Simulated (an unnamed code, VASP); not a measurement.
# TiFe: VASP beside the unnamed code

One calculation is typed for both programs; each brings its own data sets and cutoff. How far apart do they land? The cell is a member of a volume series, scaled by 0.985 from a relaxed one, so a pressure remains.

Calculated with the unnamed code; plane waves, with VASP 6.6.1 beside it; single point at LDA and single point at PBE.

**1. Set-up**

The structure is cubic, space group Pm-3m (No. 221). Conventional cell: a = 2.869 Å, b = 2.869 Å, c = 2.869 Å, α = 90.00°, β = 90.00°, γ = 90.00°. Fe has 8 Ti at 2.48 Å nearest. Nearest to Ti lie 8 Fe at 2.48 Å. Farther neighbours are not listed.

As a file:

```
Fe Ti
1.0
     2.86890    0.00000    0.00000
     0.00000    2.86890    0.00000
     0.00000    0.00000    2.86890
Fe Ti
1 1
Direct
  0.00000 0.00000 0.00000
  0.50000 0.50000 0.50000
```

**2. VASP: single point, LDA, volume scaled by 0.985**

With cell and atoms fixed, the geometry can't cause a difference; cores, projectors, grids and the points listed under the comparison can.

Lines of VASP's logs that name or quote its potential files are left out.

The input asks for a relaxation, which ended at its first step since no free force or stress exceeded the threshold; so it serves as a single point.

Input file INCAR:

```
SYSTEM = TiFe
PREC = Accurate
ENCUT = 450
EDIFF = 1E-06
NELM = 100
ISMEAR = 1
SIGMA = 0.15
LREAL = .FALSE.
ALGO = Normal
GGA = CA
NBANDS = 20
ISPIN = 2
MAGMOM = 3 1
LASPH = .TRUE.
LMAXMIX = 4
LORBIT = 11
LWAVE = .FALSE.
LCHARG = .FALSE.
KPAR = 4
IBRION = 2
NSW = 30
ISIF = 4
EDIFFG = -0.01
```

Input file POSCAR:

```
TiFe
1.0
    2.8689049475      0.0000000000      0.0000000000
    0.0000000000      2.8689049475      0.0000000000
    0.0000000000      0.0000000000      2.8689049475
Fe Ti
1 1
Direct
    0.0000000000      0.0000000000      0.0000000000
    0.5000000000      0.5000000000      0.5000000000
```

Input file KPOINTS:

```
Automatic mesh
0
Gamma
16 16 16
0 0 0
```

PAW data sets: Fe and Ti_sv (LDA family, release 64).

Started as:

```bash
mpirun -np 4 vasp_std
```

Numbers of over 12 decimals in the logs are rounded to 6 here.

Log:

```text
[banner, memory and clock lines left out]
running    4 mpi-ranks, on    1 nodes
 distrk:  each k-point on    1 cores,    4 groups
 distr:  one band on    1 cores,    1 groups

 POSCAR found type information on POSCAR FeTi
 POSCAR found :  2 types and       2 ions
 LDA part: xc-table for (Slater(with rela. corr.)+CA(PZ))
 , standard interpolation
 POSCAR, INCAR and KPOINTS ok, starting setup
 FFT: planning ... GRIDC
 FFT: planning ... GRID_SOFT
 FFT: planning ... GRID
 WAVECAR not read
 entering main loop
       N       E                     dE             d eps       ncg     rms          rms(c)
DAV:   1     0.155073155753E+03    0.15507E+03   -0.90809E+03 14160   0.121E+03
DAV:   2    -0.647377478764E+01   -0.16155E+03   -0.15364E+03 13284   0.304E+02
DAV:   3    -0.194540607028E+02   -0.12980E+02   -0.12643E+02 20484   0.832E+01
DAV:   4    -0.199494629826E+02   -0.49540E+00   -0.49264E+00 15728   0.129E+01
DAV:   5    -0.199634537142E+02   -0.13991E-01   -0.13988E-01 15928   0.216E+00    0.208E+01
DAV:   6    -0.207746834692E+02   -0.81123E+00   -0.13965E+01 15092   0.497E+01    0.142E+01
DAV:   7    -0.200717049643E+02    0.70298E+00   -0.19099E+01 17252   0.428E+01    0.139E+01
DAV:   8    -0.189320828150E+02    0.11396E+01   -0.46166E+00 17124   0.203E+01    0.332E+00
DAV:   9    -0.189117505203E+02    0.20332E-01   -0.11263E-01 17920   0.312E+00    0.187E+00
DAV:  10    -0.189121547244E+02   -0.40420E-03   -0.51118E-02 15920   0.211E+00    0.803E-01
DAV:  11    -0.189110118675E+02    0.11429E-02   -0.71643E-03 16008   0.927E-01    0.245E-01
DAV:  12    -0.189113747608E+02   -0.36289E-03   -0.78075E-04 14788   0.230E-01    0.104E-01
DAV:  13    -0.189113464148E+02    0.28346E-04   -0.20549E-04 17488   0.105E-01    0.605E-02
DAV:  14    -0.189113281361E+02    0.18279E-04   -0.20273E-05 17872   0.353E-02    0.266E-02
DAV:  15    -0.189113244574E+02    0.36786E-05   -0.54781E-06 13932   0.200E-02    0.122E-02
DAV:  16    -0.189113246507E+02   -0.19326E-06   -0.92002E-07  8612   0.901E-03
   1 F= -.18911325E+02 E0= -.18911468E+02  d E =-.189113E+02  mag=    -0.0000
 curvature:   0.00 expect dE= 0.000E+00 dE for cont linesearch  0.000E+00
 trial: gam= 0.00000 g(F)=  0.000E+00 g(S)=  0.269E-32 ort = 0.000E+00 (trialstep = 0.100E+01)
 search vector abs. value=  0.100E-09
 reached required accuracy - stopping structural energy minimisation
```

Hardware: 4 MPI ranks of AMD EPYC 7R43 (Zen 3), shared host.

Parts of OUTCAR (step 2):

```text
ion  position               nearest neighbor table
   1  0.000  0.000  0.000-   2 2.48   2 2.48   2 2.48   2 2.48   2 2.48   2 2.48   2 2.48   2 2.48

  LATTYP: Found a simple cubic cell.
 ALAT       =     2.8689049475

 Subroutine GETGRP returns: Found 48 space group operations
 (whereof 48 operations were pure point group operations)

The static configuration has the point symmetry O_h .

 Found    165 irreducible k-points:

   k-points           NKPTS =    165   k-points in BZ     NKDIM =    165   number of bands    NBANDS=     20

   dimension x,y,z NGX =    20 NGY =   20 NGZ =   20
   dimension x,y,z NGXF=    40 NGYF=   40 NGZF=   40

   ENCUT  =  450.0 eV  33.07 Ry    5.75 a.u.   4.96  4.96  4.96*2*pi/ulx,y,z

   NELECT =      20.0000    total number of electrons

 k-points in reciprocal lattice and weights: Automatic mesh
   0.00000000  0.00000000  0.00000000       0.000
   0.06250000  0.00000000  0.00000000       0.001
   0.12500000  0.00000000  0.00000000       0.001
   0.18750000  0.00000000  0.00000000       0.001
   0.25000000  0.00000000  0.00000000       0.001
   0.31250000  0.00000000  0.00000000       0.001
   0.37500000  0.00000000  0.00000000       0.001
   0.43750000  0.00000000  0.00000000       0.001
   0.50000000  0.00000000  0.00000000       0.001
[...]
0.50000000  0.50000000  0.43750000       0.001
   0.50000000  0.50000000  0.50000000       0.000

 average (electrostatic) potential at core
       1 -40.4745       2 -71.2878

 E-fermi :   9.2795

 spin component 1
 k-point     1 :       0.0000    0.0000    0.0000
  band No.  band energies     occupation
    ...
      6       5.0418      1.00000
      7       5.0418      1.00000
      8       8.1780      1.00000
      9       8.1780      1.00000
     10       8.1780      1.00000
     11      10.6494     -0.00000
     12      10.6494     -0.00000
     13      12.8384      0.00000
     14      12.8384      0.00000
     15      12.8384      0.00000
    ...

 k-point     2 :       0.0625    0.0000    0.0000
  band No.  band energies     occupation
    ...
      6       5.0841      1.00000
      7       5.0931      1.00000
      8       8.1718      1.00000
      9       8.1718      1.00000
     10       8.1982      1.00000
     11      10.5934     -0.00000
     12      10.6719     -0.00000
     13      12.7019      0.00000
     14      12.7019      0.00000
     15      12.8119      0.00000
    ...

 k-point     3 :       0.1250    0.0000    0.0000
  band No.  band energies     occupation
    ...
      6       5.2096      1.00000
      7       5.2387      1.00000
      8       8.1556      1.00000
      9       8.1557      1.00000
     10       8.2569      1.00000
     11      10.4283     -0.00000
     12      10.7331     -0.00000
     13      12.3439      0.00000
     14      12.3439      0.00000
     15      12.7353      0.00000
    ...

 k-point     4 :       0.1875    0.0000    0.0000
  band No.  band energies     occupation
    ...
      6       5.4140      1.00000
      7       5.4527      1.00000
      8       8.1359      1.00000
      9       8.1359      1.00000
     10       8.3488      1.00000
     11      10.1635     -0.00000
     12      10.8120     -0.00000
     13      11.8697     -0.00000
     14      11.8697     -0.00000
     15      12.6167      0.00000
    ...

 k-point     5 :       0.2500    0.0000    0.0000
  band No.  band energies     occupation
    ...
      6       5.6892      1.00000
      7       5.6922      1.00000
      8       8.1206      1.00000
      9       8.1206      1.00000
     10       8.4639      1.00000
     11       9.8154     -0.00000
     12      10.8678     -0.00000
     13      11.3724     -0.00000
     14      11.3724     -0.00000
     15      12.4700      0.00000
    ...

 k-point     6 :       0.3125    0.0000    0.0000
  band No.  band energies     occupation
    ...
      6       5.8975      1.00000
      7       6.0206      1.00000
      8       8.1166      1.00000
      9       8.1166      1.00000
     10       8.5879      1.00000
     11       9.4095     -0.00521
     12      10.8360     -0.00000
     13      10.9178     -0.00000
     14      10.9178     -0.00000
     15      12.3143      0.00000
    ...

  Total        0.5218417      0.5218417      0.5218417     -0.0000000     -0.0000000     -0.0000000
  in kB       35.4079571     35.4079571     35.4079571     -0.0000000     -0.0000000     -0.0000000
  external PRESSURE =      35.4079571 kB  Pullay stress =       0.0000000 kB

  energy-cutoff  :      450.00
  volume of cell :       23.61
      direct lattice vectors                 reciprocal lattice vectors
     2.868904947  0.000000000  0.000000000     0.348565051  0.000000000  0.000000000
     0.000000000  2.868904947  0.000000000     0.000000000  0.348565051  0.000000000
     0.000000000  0.000000000  2.868904947     0.000000000  0.000000000  0.348565051

 POSITION                                       TOTAL-FORCE (eV/Angst)
 -----------------------------------------------------------------------------------
      0.00000      0.00000      0.00000         0.000000      0.000000      0.000000
      1.43445      1.43445      1.43445         0.000000      0.000000      0.000000
 -----------------------------------------------------------------------------------
    total drift:                                0.000000      0.000000      0.000000

  FREE ENERGIE OF THE ION-ELECTRON SYSTEM (eV)
  ---------------------------------------------------
  free  energy   TOTEN  =       -18.9113246507 eV

  energy  without entropy=      -18.9117558316  energy(sigma->0) =      -18.91146838

 reached required accuracy - stopping structural energy minimisation

 total charge
# of ion       s       p       d       tot
------------------------------------------
    1        0.551   0.540   6.478   7.569
    2        2.288   6.235   2.012  10.535
--------------------------------------------------
tot          2.839   6.775   8.490  18.105

 magnetization (x)
# of ion       s       p       d       tot
------------------------------------------
    1       -0.000  -0.000   0.000   0.000
    2       -0.000  -0.000  -0.000  -0.000
--------------------------------------------------
tot         -0.000  -0.000   0.000   0.000

[... 6 further parts left out ...]
```

CONTCAR:

```
TiFe
   1.00000000000000
     2.8689049474999999    0.0000000000000000    0.0000000000000000
     0.0000000000000000    2.8689049474999999    0.0000000000000000
     0.0000000000000000    0.0000000000000000    2.8689049474999999
  Fe              Ti
     1     1
Direct
     0.0000000000000000    0.0000000000000000    0.0000000000000000
     0.5000000000000000    0.5000000000000000    0.5000000000000000
```

The moments of VASP's start collapse, so its state is non-magnetic. The run keeps the 48 symmetry operations of its start, so it cannot find a distortion of lower symmetry.

**3. The unnamed code: single point, LDA, volume scaled by 0.985**

The unnamed code runs on its default PAW (the set named soft_2) files.

The same cell, functional (in two slightly different forms), mesh and smearing now go to the unnamed code, which takes its cutoff from its data sets.

Input file input.yaml:

```yaml
crystal:
  lattice:
    - [2.86890495, 0.0, 0.0]
    - [0.0, 2.86890495, 0.0]
    - [0.0, 0.0, 2.86890495]
  atoms:
    - { symbol: Fe, position: [0.0, 0.0, 0.0], spin: 3.0 }
    - { symbol: Ti, position: [0.5, 0.5, 0.5], spin: 1.0 }
hamiltonian:
  xc: lda
  pseudopotentials: { kind: paw }
magnetization:
  spin_polarized: true
kpoints:
  mp_grid: { grid: [16, 16, 16] }
scf:
  occupations: { method: methfessel_paxton, width: 0.15 }
  n_extra_bands: 8
output:
  forces: true
  stress: true
  eigenvalues: true
  write_density: true
  write_potential: true
  elf: true
  volumetric_format: npy
```

Started as:

```bash
dft run input.yaml --threads 2 --pin off --max-ram 4608MiB --backend cpu --events-out ev --progress --plain --runs-dir out
```

Log:

```text
scf.n_extra_bands = 8 over 14 filled bands (N_el = 28.0): the run solves 22 bands
Engine: dft, aarch64-unknown-linux-gnu
Pseudopotentials: kind: paw
Pseudopotential: Fe, paw, valence charge 16, recommended cutoff 420 eV (normal), Fe.paw
Pseudopotential: Ti, paw, valence charge 12, recommended cutoff 420 eV (normal), Ti.paw
Functional definition: SPW92
  exchange = slater_x
  correlation = pw_c
Crystal: 2 atoms, lattice volume = 23.613 Å³
Basis set: ecut = 420 eV, 461 PW (Γ)
Bands: 22, of which v1, the nominal top of the filled ones, is band 14 counted from 1 (13 counted from 0)
Symmetry: 48 space group operations
Space group: Pm-3m (ITA 221), of the structure as read, at distance tolerance 2.9e-5 Å
Magnetic group: BNS 221.92 (UNI 1594), of the structure as read, at distance tolerance 2.9e-5 Å
k-points: 165 of 4096
Non-local potential: Fe, projectors of the file, l = 0: 3, l = 1: 2, l = 2: 3, l = 3: 1
Non-local potential: Ti, projectors of the file, l = 0: 3, l = 1: 2, l = 2: 3, l = 3: 1
PAW form: soft (Blöchl's): semilocal exchange-correlation on the pseudo side does not see the compensation charge
PAW frozen core: Fe, regenerated for the run's functional, and the local potential with it (the file was generated under x = pbe(κ = 0.804, μ = 0.219515), c = pbe(β = 0.066725))
PAW frozen core: Ti, regenerated for the run's functional, and the local potential with it (the file was generated under x = pbe(κ = 0.804, μ = 0.219515), c = pbe(β = 0.066725))
PAW one-centre angular grid: Fe, 590 points (default); XC on 64 Gauss nodes
PAW one-centre angular grid: Ti, 590 points (default); XC on 64 Gauss nodes
Initial density: superposition of atomic densities (chi_scale 0.1, normalization cell)
Starting moments: Σ|m| = 4 μB on 2 of 2 sites
Initial wavefunctions: pseudopotential atomic-orbital guess
Functional: x = slater, c = lda
SCF iter   1: F=—  HF=-6873.299653 eV  |F-HF|=—  |Δ(HF+E_count)|=         —  Δρ=2.99e-1 (↑2.99e-1 ↓1.73e-1)  dr2=3.63e0  dr2_m=1.16e1  M=0.034 μB ∫|m|=0.133 μB  β_m=0.30  ethr=3.10e-3  ⟨swp⟩=4.6  Hψ=26508  notcnv=0
Mixer restart at iter 1: flushing history
preconditioner: auto → none  [metal: Δε(μ)=0.015 eV  Ē_g=8.142 eV  σ=0.150 eV  W_gap=0.06  n_scr=6 (ndim 8)  ℏωp=26.5 eV  f_vac=0.000  D(μ)=0.33/eV (n_scr^D=0)  sad-step TF]
SCF iter   2: F=—  HF=-6871.077142 eV  |F-HF|=—  |Δ(HF+E_count)|=    2.22e0  Δρ=1.79e-1 (↑1.79e-1 ↓1.55e-1)  dr2=8.29e-1  dr2_m=5.80e0  M=0.030 μB ∫|m|=0.106 μB  β_m=0.59  ethr=3.10e-3  ⟨swp⟩=2.4  Hψ=14076  notcnv=0  defer=740
SCF iter   3: F=—  HF=-6873.406065 eV  |F-HF|=—  |Δ(HF+E_count)|=    2.33e0  Δρ=1.61e-1 (↑1.61e-1 ↓1.11e-1)  dr2=1.48e1  dr2_m=1.80e-1  M=0.012 μB ∫|m|=0.054 μB  β_m=0.42  ethr=2.96e-3  ⟨swp⟩=3.9  Hψ=17857  notcnv=0  defer=732
SCF iter   4: F=—  HF=-6871.224663 eV  |F-HF|=—  |Δ(HF+E_count)|=    2.18e0  Δρ=1.23e-2 (↑3.07e-3 ↓1.23e-2)  dr2=2.66e-2  dr2_m=6.85e-3  M=0.004 μB ∫|m|=0.037 μB  β_m=0.47  ethr=2.96e-3  ⟨swp⟩=3.2  Hψ=17897  notcnv=0  defer=787
SCF iter   5: F=—  HF=-6871.308555 eV  |F-HF|=—  |Δ(HF+E_count)|=   8.39e-2  Δρ=7.76e-3 (↑5.65e-3 ↓7.76e-3)  dr2=3.24e-2  dr2_m=4.30e-4  M=0.002 μB ∫|m|=0.024 μB  β_m=0.73  ethr=9.51e-5  ⟨swp⟩=2.1  Hψ=13316  notcnv=0  defer=724
SCF iter   6: F=—  HF=-6871.339051 eV  |F-HF|=—  |Δ(HF+E_count)|=   3.05e-2  Δρ=1.62e-3 (↑5.52e-4 ↓1.62e-3)  dr2=9.49e-4  dr2_m=6.86e-5  M=0.000 μB ∫|m|=0.005 μB  β_m=0.79  ethr=9.51e-5  ⟨swp⟩=2.0  Hψ=11104  notcnv=0  defer=724
SCF iter   7: F=—  HF=-6871.338997 eV  |F-HF|=—  |Δ(HF+E_count)|=   5.43e-5  Δρ=3.75e-4 (↑3.75e-4 ↓1.94e-4)  dr2=4.65e-5  dr2_m=3.45e-6  M=0.000 μB ∫|m|=0.003 μB  β_m=0.87  ethr=3.39e-6  ⟨swp⟩=2.2  Hψ=9641  notcnv=0  defer=724
SCF iter   8: F=—  HF=-6871.335747 eV  |F-HF|=—  |Δ(HF+E_count)|=         —  Δρ=1.95e-4 (↑1.95e-4 ↓1.28e-4)  dr2=9.41e-6  dr2_m=6.93e-7  M=0.000 μB ∫|m|=0.002 μB  β_m=0.87  ethr=1.66e-7  ⟨swp⟩=2.0  Hψ=9162  notcnv=0  defer=724
Mixer restart at iter 8: flushing history
iteration 8: the input's own smearing fills from here on; a Gaussian of 0.15 eV has filled iterations ahead of it
SCF iter   9: F=—  HF=-6871.335784 eV  |F-HF|=—  |Δ(HF+E_count)|=   3.65e-5  S|Δr|=    0.00e0  Δρ=8.64e-4 (↑7.83e-4 ↓8.64e-4)  dr2=6.27e-4  dr2_m=3.62e-7  M=0.000 μB ∫|m|=0.002 μB  β_m=0.40  ethr=3.36e-8  ⟨swp⟩=2.0  Hψ=11282  notcnv=0  defer=724  recentre
SCF iter  10: F=—  HF=-6871.335754 eV  |F-HF|=—  |Δ(HF+E_count)|=   3.01e-5  S|Δr|=    0.00e0  Δρ=4.36e-4 (↑4.36e-4 ↓3.39e-4)  dr2=1.42e-4  dr2_m=5.13e-7  M=0.000 μB ∫|m|=0.002 μB  β_m=0.32  ethr=3.36e-8  ⟨swp⟩=2.0  Hψ=11282  notcnv=0  defer=724
SCF iter  11: F=—  HF=-6871.335745 eV  |F-HF|=—  |Δ(HF+E_count)|=   8.42e-6  S|Δr|=    0.00e0  Δρ=5.62e-5 (↑5.62e-5 ↓3.57e-5)  dr2=1.74e-7  dr2_m=3.49e-7  M=0.000 μB ∫|m|=0.002 μB  β_m=0.43  ethr=3.36e-8  ⟨swp⟩=2.0  Hψ=8341  notcnv=0  defer=724
SCF iter  12: F=—  HF=-6871.335745 eV  |F-HF|=—  |Δ(HF+E_count)|=   8.71e-8  S|Δr|=    0.00e0  Δρ=3.29e-5 (↑2.24e-5 ↓3.29e-5)  dr2=3.53e-8  dr2_m=1.44e-7  M=0.000 μB ∫|m|=0.001 μB  β_m=0.72  ethr=3.57e-10  ⟨swp⟩=11.5  Hψ=43011  notcnv=0
SCF iter  13: F=—  HF=-6871.335745 eV  |F-HF|=—  |Δ(HF+E_count)|=   6.88e-8  S|Δr|=    0.00e0  Δρ=4.46e-6 (↑4.46e-6 ↓3.33e-6)  dr2=2.97e-9  dr2_m=2.32e-9  M=0.000 μB ∫|m|=0.000 μB  β_m=0.73  ethr=1.26e-10  ⟨swp⟩=6.9  Hψ=33470  notcnv=0
SCF iter  14: F=-6871.335745 eV  HF=-6871.335745 eV  |F-HF|=9.51e-10  |Δ(HF+E_count)|=  1.40e-10  S|Δr|=    0.00e0  Δρ=1.25e-6 (↑1.25e-6 ↓1.11e-6)  dr2=1.05e-9  dr2_m=5.15e-12  M=0.000 μB ∫|m|=0.000 μB  ethr=1.06e-11  ⟨swp⟩=6.0  Hψ=29055  notcnv=0
SCF 1 converged in 14 iterations: F = -6871.335745 eV  dr2 = 1.05e-9
  greatest PAW one-centre occupation: 1.001 electrons in one spin orbital (limit 2), on the Fe atom at site 0 (counted from 0), in its partial waves of l = 1
WARN: the starting moments were not kept: the SCF closed with an absolute magnetisation of 1.1e-6 μB, where they sum to 4 μB in size (2 sites). That is at most 0.1 of that sum. Measured as dr2_m measures the in/out step, that magnetisation stands 5.5e-13 eV from none, at or under the dr2_threshold of 1.0e-7 eV: it is no larger than a step whose dr2_m would equal this threshold. The system may hold no moment; this SCF [...]
this state was not tested for a lower state beside it, because cold or Methfessel-Paxton smearing, or corrected tetrahedra, fill the levels in a way that the test cannot read (fill_not_monotonic; see scf.lower_state_search)
SCF converged after 14 iterations
Magnetization: 0.0000 μB (14.0000 up, 14.0000 down)
Absolute magnetization: 0.0000 μB (∫|ρ↑−ρ↓|, with the PAW one-centre terms)
Spin contamination: 0.0000 ħ² per cell (⟨S²⟩ above its minimum at these occupations)
Per-site moments (μB) at R_I (Å): [(-3.7075288148745955e-7, 1.024875), (2.583144648205086e-7, 1.024875)]
Free energy (F): -6871.335745 eV
Harris-Foulkes:  -6871.335745 eV  (|F-HF|=9.51e-10)
Internal energy: -6871.336426 eV  (E = F + TS)
E sigma→0 (E₀):  -6871.335915 eV
Entropy (-TS):   0.000681 eV (0.340 meV/atom)
Fermi energy:    18.947399 eV
--- Per-component energies (eV) ---
  E_band       = -295.189242
  E_kinetic    = 636.277820
  E_local      = -2776.976257  (includes V_loc(G=0)·N_el)
  E_nonlocal   = 228.980366
  E_hartree    = 1182.529603
  E_xc         = -218.086643
  E_vxc        = -278.851452  (∫ρ·V_xc dr)
  E_paw        = -2303.772712  (= ΣΔE_a)
  E_vpaw       = -469.681185  (= ΣTr[D̂ρ^β])
  E_aug_tail   = 0.000895  (compensation charges beyond the density's cutoff)
  E_ewald      = -3621.016983
  E_core_change = 0.727486  (= ΣΔE_core)
  E_smearing   = 0.000681  (= −TS)
  E_closure    = -0.000000  (closes the sum)
  Σ components = -6871.335745   (vs F -6871.335745, Δ=0.00e0)
--- Forces (eV/Å), atoms counted from 1 ---
  atom   1  Fe    -0.00000000     0.00000000     0.00000000
  atom   2  Ti     0.00000000    -0.00000000     0.00000000
  max |Σ_I F_I| component: 1.68e-29 eV/Å
--- Stress (GPa, compression-positive) ---
        4.127831      -0.000000       0.000000
       -0.000000       4.127831       0.000000
        0.000000       0.000000       4.127831
  P = ⅓ Tr σ = 4.1278 GPa (41.278 kbar)
--- Band table (eV; the first three rows and the last of 330) ---
  k-point 0 ↑: bands = [... 10 lower, 14.6965, 17.8483, 17.8483, 17.8483, 20.3350, 20.3350, 22.5319, 22.5319, ... 4 higher]
  k-point 1 ↑: bands = [... 10 lower, 14.7479, 17.8420, 17.8420, 17.8686, 20.2781, 20.3576, 22.3932, 22.3932, ... 4 higher]
  k-point 2 ↑: bands = [... 10 lower, 14.8933, 17.8256, 17.8256, 17.9279, 20.1107, 20.4190, 22.0302, 22.0302, ... 4 higher]
  k-point 164 ↓: bands = [... 10 lower, 16.6943, 16.8341, 16.8341, 16.8341, 19.0282, 19.0282, 22.8424, 22.8424, ... 4 higher]
```

Wall time 19 s (2 threads of Arm Neoverse N1, shared host); peak memory 0.44 GiB; 35 s of CPU time.

Reading the cycles: dr2 is the Hartree energy of the density residual (eV), the measure of convergence; HF is the Harris–Foulkes estimate of the energy, which meets the free energy F at convergence.

The run ends at a pressure of 4.13 GPa.

**4. Comparison**

Known differences besides the potentials themselves: the two LDA forms differ slightly; the data sets hold 28 valence electrons in the unnamed code (default PAW (the set named soft_2) files) and 20 in VASP; the cutoff is 420 eV in the unnamed code and 450 eV in VASP; VASP's log shows a relativistic correction to its local exchange, the unnamed code's none. Total energies have different zeros and are not compared.

Both answers:

```csv
quantity,unnamed code,VASP,difference
pressure (GPa),4.13,3.54,+0.59
pressure without the unnamed code's Pulay correction (GPa),3.98,3.54,+0.44
```

The unnamed code's pressure holds a Pulay correction of 0.15 GPa; VASP's holds none.

(Continued in part 2 of 2.)

[Lines on the potential files, build, host, timing and source positions are cut from VASP's logs without a mark.]

[Logs are printed without paths, hosts, clocks, repeated set-up lines and the standing remarks that a program may print on its own settings, such as how far it seeks lower states.]

[Hosts, paths, dates, database ids (printed as entryN), source tags and the programs' standing remarks are cut or masked in the printed files.]
